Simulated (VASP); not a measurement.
A run of VASP 6.6.1:

Contents of INCAR:

```
SYSTEM = KCaF3
ALGO = Normal
EDIFF = 1E-6
ENCUT = 520
GGA_COMPAT = .False.
ISIF = 2
ISMEAR = 0
IVDW = 13
LASPH = .True.
LCHARG = .True.
LMIXTAU = .True.
LORBIT = 11
LREAL = .False.
LSORBIT = .True.
LVHAR = .True.
LWAVE = .False.
MAGMOM = 0 0 0 0 0 0 0 0 0 0 0 0 0 0 0
MAXMIX = 40
METAGGA = R2SCAN
NELM = 100
PREC = Accurate
SIGMA = 0.05
VDW_A1 = 0.51559235
VDW_A2 = 5.77342911
VDW_S6 = 1.0
VDW_S8 = 0.6018749
```

File KPOINTS:

```
k-points
0
Gamma
  5 5 5
  0 0 0
```

Contents of POSCAR:

```
KCaF3
4.4817
    1.000005801370      0.000000000000      0.000000000000
    0.000000000000      1.000005801370      0.000000000000
    0.000000000000      0.000000000000      1.000005801370
Ca K F
1 1 3
Direct
    0.0000000000      0.0000000000      0.0000000000
    0.5000000000      0.5000000000      0.5000000000
    0.5000000000      0.0000000000      0.0000000000
    0.0000000000      0.0000000000      0.5000000000
    0.0000000000      0.5000000000      0.0000000000
```

Potentials or basis: VASP PAW PBE potentials, release 64 (Ca_sv, K_sv, F).

Command:

```console
$ cat potpaw_PBE.64/Ca_sv/POTCAR potpaw_PBE.64/K_sv/POTCAR potpaw_PBE.64/F/POTCAR > POTCAR
$ mpirun -np 1 vasp_ncl > vasp.out
```

Hardware: 1 thread of Intel(R) Xeon(R) Platinum 8488C (Sapphire Rapids) (shared host).

Task: Estimate the wall time of this run.

Result: Run time: 9.6 min on 1 thread of Intel(R) Xeon(R) Platinum 8488C (Sapphire Rapids), with other jobs on the host, peak memory 0.51 GiB. Counts: scf iterations 21, k points 10.
